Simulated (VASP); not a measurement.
# HoTe (Fm-3m) in VASP: further runs

The runs below take HoTe through single point, with r2SCAN.

Program: VASP 6.6.1. These are calculated values, not measurements. Logs are shortened: lines on timing, memory, paths and dates and some standing lists are left out, and cuts for length are marked.

### Step 1. Starting point

Symmetry: Fm-3m, No. 225, cubic system. The conventional cell has a = 6.090 Å, b = 6.090 Å, c = 6.090 Å, α = 90.00°, β = 90.00°, γ = 90.00°. Around Ho (site symmetry m-3m) lie 6 Te at 3.04 Å. Te (site symmetry m-3m) has 6 Ho at 3.04 Å as nearest neighbours.

### Step 2. Single point, r2SCAN, collinear spin, ferromagnetic start

Contents of INCAR:

```
PREC = Accurate
ENCUT = 900
EDIFF = 1E-8
ISMEAR = 0
SIGMA = 0.02
LREAL = False
LASPH = True
NELM = 100
ALGO = Normal
ISIF = 2
LWAVE = False
LCHARG = False
ISPIN = 2
MAGMOM = 4 0
LORBIT = 11
LMAXMIX = 6
METAGGA = R2SCAN
LMIXTAU = True
ADDGRID = False
```

Contents of KPOINTS:

```
Automatic mesh
0
Gamma
  9 9 9
```

Contents of POSCAR:

```
HoTe
1.0
    0.0000000000      3.0450000000      3.0450000000
    3.0450000000      0.0000000000      3.0450000000
    3.0450000000      3.0450000000      0.0000000000
Ho Te
1 1
Direct
    0.0000000000      0.0000000000      0.0000000000
    0.5000000000      0.5000000000      0.5000000000
```

Potentials or basis: VASP PAW PBE potentials, release 64 (Ho, Te).

On the command line:

```console
$ cat potpaw_PBE.64/Ho/POTCAR potpaw_PBE.64/Te/POTCAR > POTCAR
$ mpirun -np 1 vasp_std > vasp.out
```

OUTCAR:

```text
PREC = Accurate
   ENCUT = 900
   EDIFF = 1E-8
   ISMEAR = 0
   LREAL = False
   LASPH = True
   NELM = 100
   ISIF = 2
   ISPIN = 2
   LORBIT = 11
   METAGGA = R2SCAN

 ion  position               nearest neighbor table
   1  0.000  0.000  0.000-   2 3.04   2 3.04   2 3.04   2 3.04   2 3.04   2 3.04
   2  0.500  0.500  0.500-   1 3.04   1 3.04   1 3.04   1 3.04   1 3.04   1 3.04

  LATTYP: Found a face centered cubic cell.
 ALAT       =     6.0900000000

  Lattice vectors:

 A1 = (   0.0000000000,   3.0450000000,   3.0450000000)
 A2 = (   3.0450000000,   0.0000000000,   3.0450000000)
 A3 = (   3.0450000000,   3.0450000000,   0.0000000000)

Analysis of symmetry for initial positions (statically):
=====================================================================
 Subroutine PRICEL returns:
 Original cell was already a primitive cell.

 Routine SETGRP: Setting up the symmetry group for a
 face centered cubic supercell.

 Subroutine GETGRP returns: Found 48 space group operations
 (whereof 48 operations were pure point group operations)
 out of a pool of 48 trial point group operations.

The static configuration has the point symmetry O_h .

Analysis of symmetry for dynamics (positions and initial velocities):
=====================================================================
 Subroutine PRICEL returns:
 Original cell was already a primitive cell.

 Routine SETGRP: Setting up the symmetry group for a
 face centered cubic supercell.

 Subroutine GETGRP returns: Found 48 space group operations
 (whereof 48 operations were pure point group operations)
 out of a pool of 48 trial point group operations.

The dynamic configuration has the point symmetry O_h .

Analysis of structural, dynamic, and magnetic symmetry:
=====================================================================
 Subroutine PRICEL returns:
 Original cell was already a primitive cell.

 Routine SETGRP: Setting up the symmetry group for a
 face centered cubic supercell.

 Subroutine GETGRP returns: Found 48 space group operations
 (whereof 48 operations were pure point group operations)
 out of a pool of 48 trial point group operations.

The overall configuration has the point symmetry O_h .

 Subroutine INISYM returns: Found 48 space group operations
 (whereof 48 operations are pure point group operations),
 and found     1 'primitive' translations

----------------------------------------------------------------------------------------

                                     Primitive cell

  volume of cell :      56.4666

  direct lattice vectors                    reciprocal lattice vectors
     0.000000000  3.045000000  3.045000000    -0.164203612  0.164203612  0.164203612
     3.045000000  0.000000000  3.045000000     0.164203612 -0.164203612  0.164203612
     3.045000000  3.045000000  0.000000000     0.164203612  0.164203612 -0.164203612

  length of vectors
     4.306280297  4.306280297  4.306280297     0.284409000  0.284409000  0.284409000

  position of ions in fractional coordinates (direct lattice)
     0.000000000  0.000000000  0.000000000
     0.500000000  0.500000000  0.500000000

  ion indices of the primitive-cell ions
   primitive index   ion index
                 1           1
                 2           2

----------------------------------------------------------------------------------------

 KPOINTS: Automatic mesh

Automatic generation of k-mesh.
 Grid dimensions read from file:
 generate k-points for:    9    9    9

 Generating k-lattice:

  Cartesian coordinates                     Fractional coordinates (reciprocal lattice)
    -0.018244846  0.018244846  0.018244846     0.111111111  0.000000000  0.000000000
     0.018244846 -0.018244846  0.018244846     0.000000000  0.111111111  0.000000000
     0.018244846  0.018244846 -0.018244846     0.000000000  0.000000000  0.111111111

  Length of vectors
     0.031601000  0.031601000  0.031601000

  Shift w.r.t. Gamma in fractional coordinates (k-lattice)
     0.000000000  0.000000000  0.000000000

 Subroutine IBZKPT returns following result:
 ===========================================

 Found     35 irreducible k-points:

 Following reciprocal coordinates:
            Coordinates               Weight
  0.000000  0.000000  0.000000      1.000000
  0.111111  0.000000  0.000000      8.000000
  0.222222  0.000000  0.000000      8.000000
  0.333333  0.000000  0.000000      8.000000
  0.444444  0.000000  0.000000      8.000000
  0.111111  0.111111  0.000000      6.000000
[... 16 lines left out ...]
 -0.333333  0.333333  0.000000     12.000000
  0.444444  0.444444  0.000000      6.000000
 [... further k-points ...]
   k-points           NKPTS =     35   k-points in BZ     NKDIM =     35   number of bands    NBANDS=     19
   number of dos      NEDOS =    301   number of ions     NIONS =      2
   total plane-waves  NPLWV =  74088
   dimension x,y,z NGX =    42 NGY =   42 NGZ =   42
   dimension x,y,z NGXF=    84 NGYF=   84 NGZF=   84
   ions per type =               1   1
   NGX,Y,Z   is equivalent  to a cutoff of  16.21, 16.21, 16.21 a.u.
   NGXF,Y,Z  is equivalent  to a cutoff of  32.43, 32.43, 32.43 a.u.
 SYSTEM =  unknown system
   PREC   = accura    normal or accurate (medium, high low for compatibility)
   ISTART =      0    job   : 0-new  1-cont  2-samecut
   ICHARG =      2    charge: 1-file 2-atom 10-const
   ISPIN  =      2    spin polarized calculation?
   LNONCOLLINEAR =      F non collinear calculations
   LSORBIT =      F    spin-orbit coupling
   LASPH  =      T    aspherical Exc in radial PAW
   ENCUT  =  900.0 eV  66.15 Ry    8.13 a.u.  10.53 10.53 10.53*2*pi/ulx,y,z
   NELM   =    100;   NELMIN=  2; NELMDL= -5     # of ELM steps
   EDIFF  = 0.1E-07   stopping-criterion for ELM
   LREAL  =      F    real-space projection
   EDIFFG = 0.1E-06   stopping-criterion for IOM
   NSW    =      0    number of steps for IOM
   IBRION =     -1    ionic relax: 0-MD 1-quasi-New 2-CG
   NFREE  =      0    steps in history (QN), initial steepest desc. (CG)
   ISIF   =      2    stress and relaxation
   ISYM   =      2    0-nonsym 1-usesym 2-fastsym
   POTIM  = 0.5000    time-step for ionic-motion
   TEBEG  =    0.0;   TEEND  =   0.0 temperature during run
   PSTRESS=    0.0 pullay stress
   NELECT =      27.0000    total number of electrons
   NUPDOWN=      -1.0000    fix difference up-down
   EMIN   =  10.00;   EMAX   =-10.00  energy-range for DOS
   EFERMI =   0.00;   METHOD = LEGACY
   ISMEAR =     0;   SIGMA  =   0.02  broadening in eV -4-tet -1-fermi 0-gaus
   EFERMI_NEDOS =   21; number of points for ismear=-14 and -15
   IALGO  =     38    algorithm
   IMIX   =      4    mixing-type and parameters
     AMIX     =   0.40;   BMIX     =  1.00
     AMIX_MAG =   1.60;   BMIX_MAG =  1.00
  volume/ion in A,a.u.               =      28.23       190.53
  Fermi-wavevector in a.u.,A,eV,Ry     =   1.280164  2.419158 22.297482  1.638819
  Thomas-Fermi vector in A             =   2.412607
   LORBIT       =     11    0 simple, 1 ext, 2 COOP (PROOUT), +10 PAW based schemes
   METAGGA = R2SCAN    functional components
   LHFCALC =     F    Hartree Fock is set to
   AEXX    =    0.0000 exact exchange contribution
   IVDW    =     0    specifies the selected vdW correction
   LEPSILON=     F    determine dielectric tensor
   LRPA    =     F    only Hartree local field effects (RPA)
 spin polarized calculation
 Gauss-broadening in eV      SIGMA  =   0.02
  energy-cutoff  :      900.00
  volume of cell :       56.47
 maximum number of plane-waves:      3495
 NGX is ok and might be reduce to    42
   NGX = 21   NGY = 21   NGZ = 21

 number of electron      26.9999999 magnetization       3.5694347

 Free energy of the ion-electron system (eV)
  ---------------------------------------------------
  ext. energy  EPLUGINS =         0.00000000
  ---------------------------------------------------
  free energy    TOTEN  =       -65.91669885 eV

  energy without entropy =      -65.91519463  energy(sigma->0) =      -65.91594674

 E-fermi :   6.6363     XC(G=0): -10.7283

 val. band max:        6.6354325613   @ k =   0.1111   0.1111   0.0000
 cond. band min:       6.6371943442   @ k =  -0.4444   0.2222   0.0000
 fundamental gap:      0.0017617830
 Fermi energy:         6.6363277782

 spin component 1

 k-point     1 :       0.0000    0.0000    0.0000
  band No.  band energies     occupation
      1     -44.7553      1.00000
      2     -19.0158      1.00000
      3     -19.0157      1.00000
      4     -19.0156      1.00000
      5      -7.2620      1.00000
      6       1.3418      1.00000
[... 11 lines left out ...]
     18       6.8014      0.00000
     19       7.4593      0.00000
[... 485 lines left out ...]
 k-point    24 :       0.4444    0.4444    0.0000
  band No.  band energies     occupation
      1     -44.7504      1.00000
      2     -19.1132      1.00000
      3     -19.0555      1.00000
      4     -19.0555      1.00000
      5      -6.3403      1.00000
      6       1.1767      1.00000
[... 11 lines left out ...]
     18       8.4780      0.00000
     19      10.1616      0.00000

 [... further k-points ...]

 spin component 2

 k-point     1 :       0.0000    0.0000    0.0000
  band No.  band energies     occupation
      1     -42.7086      1.00000
      2     -17.6356      1.00000
      3     -17.6333      1.00000
      4     -17.6333      1.00000
      5      -7.2625      1.00000
      6       3.9872      1.00000
[... 11 lines left out ...]
     18       7.7968      0.00000
     19       7.8176      0.00000
[... 485 lines left out ...]
 k-point    24 :       0.4444    0.4444    0.0000
  band No.  band energies     occupation
      1     -42.7024      1.00000
      2     -17.7586      1.00000
      3     -17.6829      1.00000
      4     -17.6829      1.00000
      5      -6.3498      1.00000
      6       1.2488      1.00000
[... 11 lines left out ...]
     18       8.9208      0.00000
     19      10.6473      0.00000

 [... further k-points ...]

------------------------ aborting loop because EDIFF is reached ----------------------------------------

  FORCE on cell =-STRESS in cart. coord.  units (eV):
  Direction    XX          YY          ZZ          XY          YZ          ZX
  --------------------------------------------------------------------------------------
  -------------------------------------------------------------------------------------
  Total        1.1435949      1.1435949      1.1435949      0.0000000     -0.0000000      0.0000000
  in kB       32.4482216     32.4482216     32.4482216      0.0000000     -0.0000000      0.0000000
  external PRESSURE =      32.4482216 kB  Pullay stress =       0.0000000 kB

 VOLUME and BASIS-vectors are now :
 -----------------------------------------------------------------------------
  energy-cutoff  :      900.00
  volume of cell :       56.47
      direct lattice vectors                 reciprocal lattice vectors
     0.000000000  3.045000000  3.045000000    -0.164203612  0.164203612  0.164203612
     3.045000000  0.000000000  3.045000000     0.164203612 -0.164203612  0.164203612
     3.045000000  3.045000000  0.000000000     0.164203612  0.164203612 -0.164203612

 POSITION                                       TOTAL-FORCE (eV/Angst)
 -----------------------------------------------------------------------------------
      0.00000      0.00000      0.00000        -0.000000     -0.000000     -0.000000
      3.04500      3.04500      3.04500         0.000000      0.000000      0.000000
 -----------------------------------------------------------------------------------
    total drift:                               -0.000000     -0.000000     -0.000000

  FREE ENERGIE OF THE ION-ELECTRON SYSTEM (eV)
  ---------------------------------------------------
  free  energy   TOTEN  =       -65.9166988523 eV

  energy  without entropy=      -65.9151946294  energy(sigma->0) =      -65.91594674

 total charge

# of ion       s       p       d       f       tot
--------------------------------------------------
    1        2.045   5.725   0.465  10.252  18.487
    2        1.340   2.229   0.042   0.000   3.611
--------------------------------------------------
tot          3.385   7.954   0.507  10.252  22.097

 magnetization (x)

# of ion       s       p       d       f       tot
--------------------------------------------------
    1        0.001  -0.044   0.013   3.598   3.567
    2       -0.002  -0.015  -0.004   0.000  -0.022
--------------------------------------------------
tot         -0.002  -0.059   0.009   3.598   3.545
```

Wall time 21 min (1 thread of Intel Xeon Platinum 8488C (Sapphire Rapids), shared host); peak memory 0.47 GiB.

What came out:

| Item | Value |
| --- | --- |
| Free energy | -65.9167 eV |
| Pressure | 3.2 GPa |
| Band gap on the k mesh | none (metal or under the smearing width) |
| Net moment | 3.57 μB per cell |
| Site moments | Ho +3.57; Te -0.02 μB |
| Valence electrons inside the program's atomic spheres | Ho 18.49; Te 3.61 |

Levels at points of the mesh, in eV from the Fermi level:
Spin up:
```tsv
k point	band 13	band 14	band 15	band 16	band 17	band 18
(0.00, 0.00, 0.00)	-2.20	-2.20	-2.20	0.17	0.17	0.17
```
Spin down:
```csv
k point,band 9,band 10,band 11,band 12,band 13,band 14,band 15,band 16
"(0.00, 0.00, 0.00)",-2.47,-2.47,-2.47,0.38,0.38,0.38,0.52,0.52
```

Caveat: the magnetic or orbital state may not be the lowest; the PAW data sets were made with another functional, which shifts forces and pressure a little; spin-orbit coupling is left out, which moves the levels of the heavy elements; without U or exact exchange the f levels are misplaced, which can shift volumes. The state reached can hang on the start; a lower one may exist.

### Step 3. Single point, r2SCAN, collinear spin, ferromagnetic start

Changes to INCAR since step 2:

```diff
@@ -1,6 +1,6 @@
 PREC = Accurate
-ENCUT = 900
-EDIFF = 1E-8
+ENCUT = 200
+EDIFF = 1E-6
 ISMEAR = 0
-SIGMA = 0.02
+SIGMA = 0.05
 LREAL = False
```

Contents of KPOINTS:

```
Automatic mesh
0
Gamma
  2 2 2
```

POSCAR is that of step 2.

Potentials or basis: VASP PAW PBE potentials, release 64 (Ho, Te).

On the command line:

```console
$ cat potpaw_PBE.64/Ho/POTCAR potpaw_PBE.64/Te/POTCAR > POTCAR
$ mpirun -np 1 vasp_std > vasp.out
```

It took 40 s on 1 thread of Intel Xeon Platinum 8488C (Sapphire Rapids), shared host; peak memory 0.15 GiB.

The run converged, but a check on its numbers failed (symmetry, net force, bounds or a known fault of this set-up), so they aren't taken as properties of the crystal.

Caveat: the k mesh is coarse (spacing up to 0.89 Å⁻¹), so the values aren't converged; the cutoff lies under the usual one of these potentials, so the numbers hold a large basis-set error; the magnetic or orbital state may not be the lowest; the PAW data sets were made with another functional, which shifts forces and pressure a little; spin-orbit coupling is left out, which moves the levels of the heavy elements; without U or exact exchange the f levels are misplaced, which can shift volumes.

### Step 4. Single point, r2SCAN, collinear spin, ferromagnetic start

Changes to INCAR since step 3:

```diff
@@ -1,3 +1,3 @@
 PREC = Accurate
-ENCUT = 200
+ENCUT = 300
 EDIFF = 1E-6
```

KPOINTS is that of step 3.

POSCAR is that of step 3.

On the command line:

```console
$ cat potpaw_PBE.64/Ho/POTCAR potpaw_PBE.64/Te/POTCAR > POTCAR
$ mpirun -np 1 vasp_std > vasp.out
```

It took 59 s on 1 thread of Intel Xeon Platinum 8488C (Sapphire Rapids), shared host; peak memory 0.16 GiB.

The run converged, but a check on its numbers failed (symmetry, net force, bounds or a known fault of this set-up), so they aren't taken as properties of the crystal.

Caveat: the k mesh is coarse (spacing up to 0.89 Å⁻¹), so the values aren't converged; the cutoff lies under the usual one of these potentials, so the numbers hold a large basis-set error; the magnetic or orbital state may not be the lowest; the PAW data sets were made with another functional, which shifts forces and pressure a little; spin-orbit coupling is left out, which moves the levels of the heavy elements; without U or exact exchange the f levels are misplaced, which can shift volumes.

### Step 5. Single point, r2SCAN, collinear spin, ferromagnetic start

Changes to INCAR since step 4:

```diff
@@ -1,3 +1,3 @@
 PREC = Accurate
-ENCUT = 300
+ENCUT = 350
 EDIFF = 1E-6
```

KPOINTS is that of step 4.

POSCAR is that of step 4.

On the command line:

```console
$ cat potpaw_PBE.64/Ho/POTCAR potpaw_PBE.64/Te/POTCAR > POTCAR
$ mpirun -np 1 vasp_std > vasp.out
```

Run time: 65 s. Hardware: 1 thread of Intel Xeon Platinum 8488C (Sapphire Rapids), shared host; peak memory 0.2 GiB.

These settings aren't checked as converged: the numbers below hold their error.

Results:

| Quantity | Value |
| --- | --- |
| Free energy | -65.6099 eV |
| Band gap on the k mesh | none (metal or under the smearing width) |
| Net moment | 3.75 μB per cell |
| Site moments | Ho +3.65; Te +0.02 μB |
| Valence electrons inside the program's atomic spheres | Ho 18.41; Te 3.67 |

Caveat: the k mesh is coarse (spacing up to 0.89 Å⁻¹), so the values aren't converged; the cutoff is under 1.25 times the usual one of these potentials, so pressure, stress and relaxed cells hold a basis-set (Pulay) error; the magnetic or orbital state may not be the lowest; the PAW data sets were made with another functional, which shifts forces and pressure a little; spin-orbit coupling is left out, which moves the levels of the heavy elements; without U or exact exchange the f levels are misplaced, which can shift volumes.

(Part 1 of 2 ends here.)
